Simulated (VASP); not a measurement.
A run of VASP 6.6.1:

Contents of INCAR:

```
PREC = Accurate
ENCUT = 520
EDIFF = 1E-6
ISMEAR = 0
SIGMA = 0.15
LREAL = False
LASPH = True
NELM = 100
ALGO = Fast
ISIF = 2
LWAVE = False
LCHARG = False
GGA = CA
NBANDS = 16
```

The input KPOINTS:

```
regular mesh
0
Gamma
  14 14 14
```

Contents of POSCAR:

```
MgRh
1.0
    3.0471359554      0.0000000000      0.0000000000
    0.0000000000      3.0471359554      0.0000000000
    0.0000000000      0.0000000000      3.0471359554
Mg Rh
1 1
Direct
   -0.0183779132      0.0000000000     -0.0183779132
    0.5043406349      0.5000000000      0.5043406349
```

Potentials or basis: VASP PAW LDA potentials, release 64 (Mg, Rh_pv).

Command:

```bash
$ cat potpaw_LDA.64/Mg/POTCAR potpaw_LDA.64/Rh_pv/POTCAR > POTCAR
$ mpirun -np 1 vasp_std > vasp.out
```

Hardware: 1 thread of Intel(R) Xeon(R) 6975P-C (Granite Rapids) (shared host).

Estimate the wall time of this run.

Wall time 50 s on 1 thread of Intel(R) Xeon(R) 6975P-C (Granite Rapids), with other jobs on the host, peak memory 0.3 GiB. Counts: scf iterations 12, k points 456.
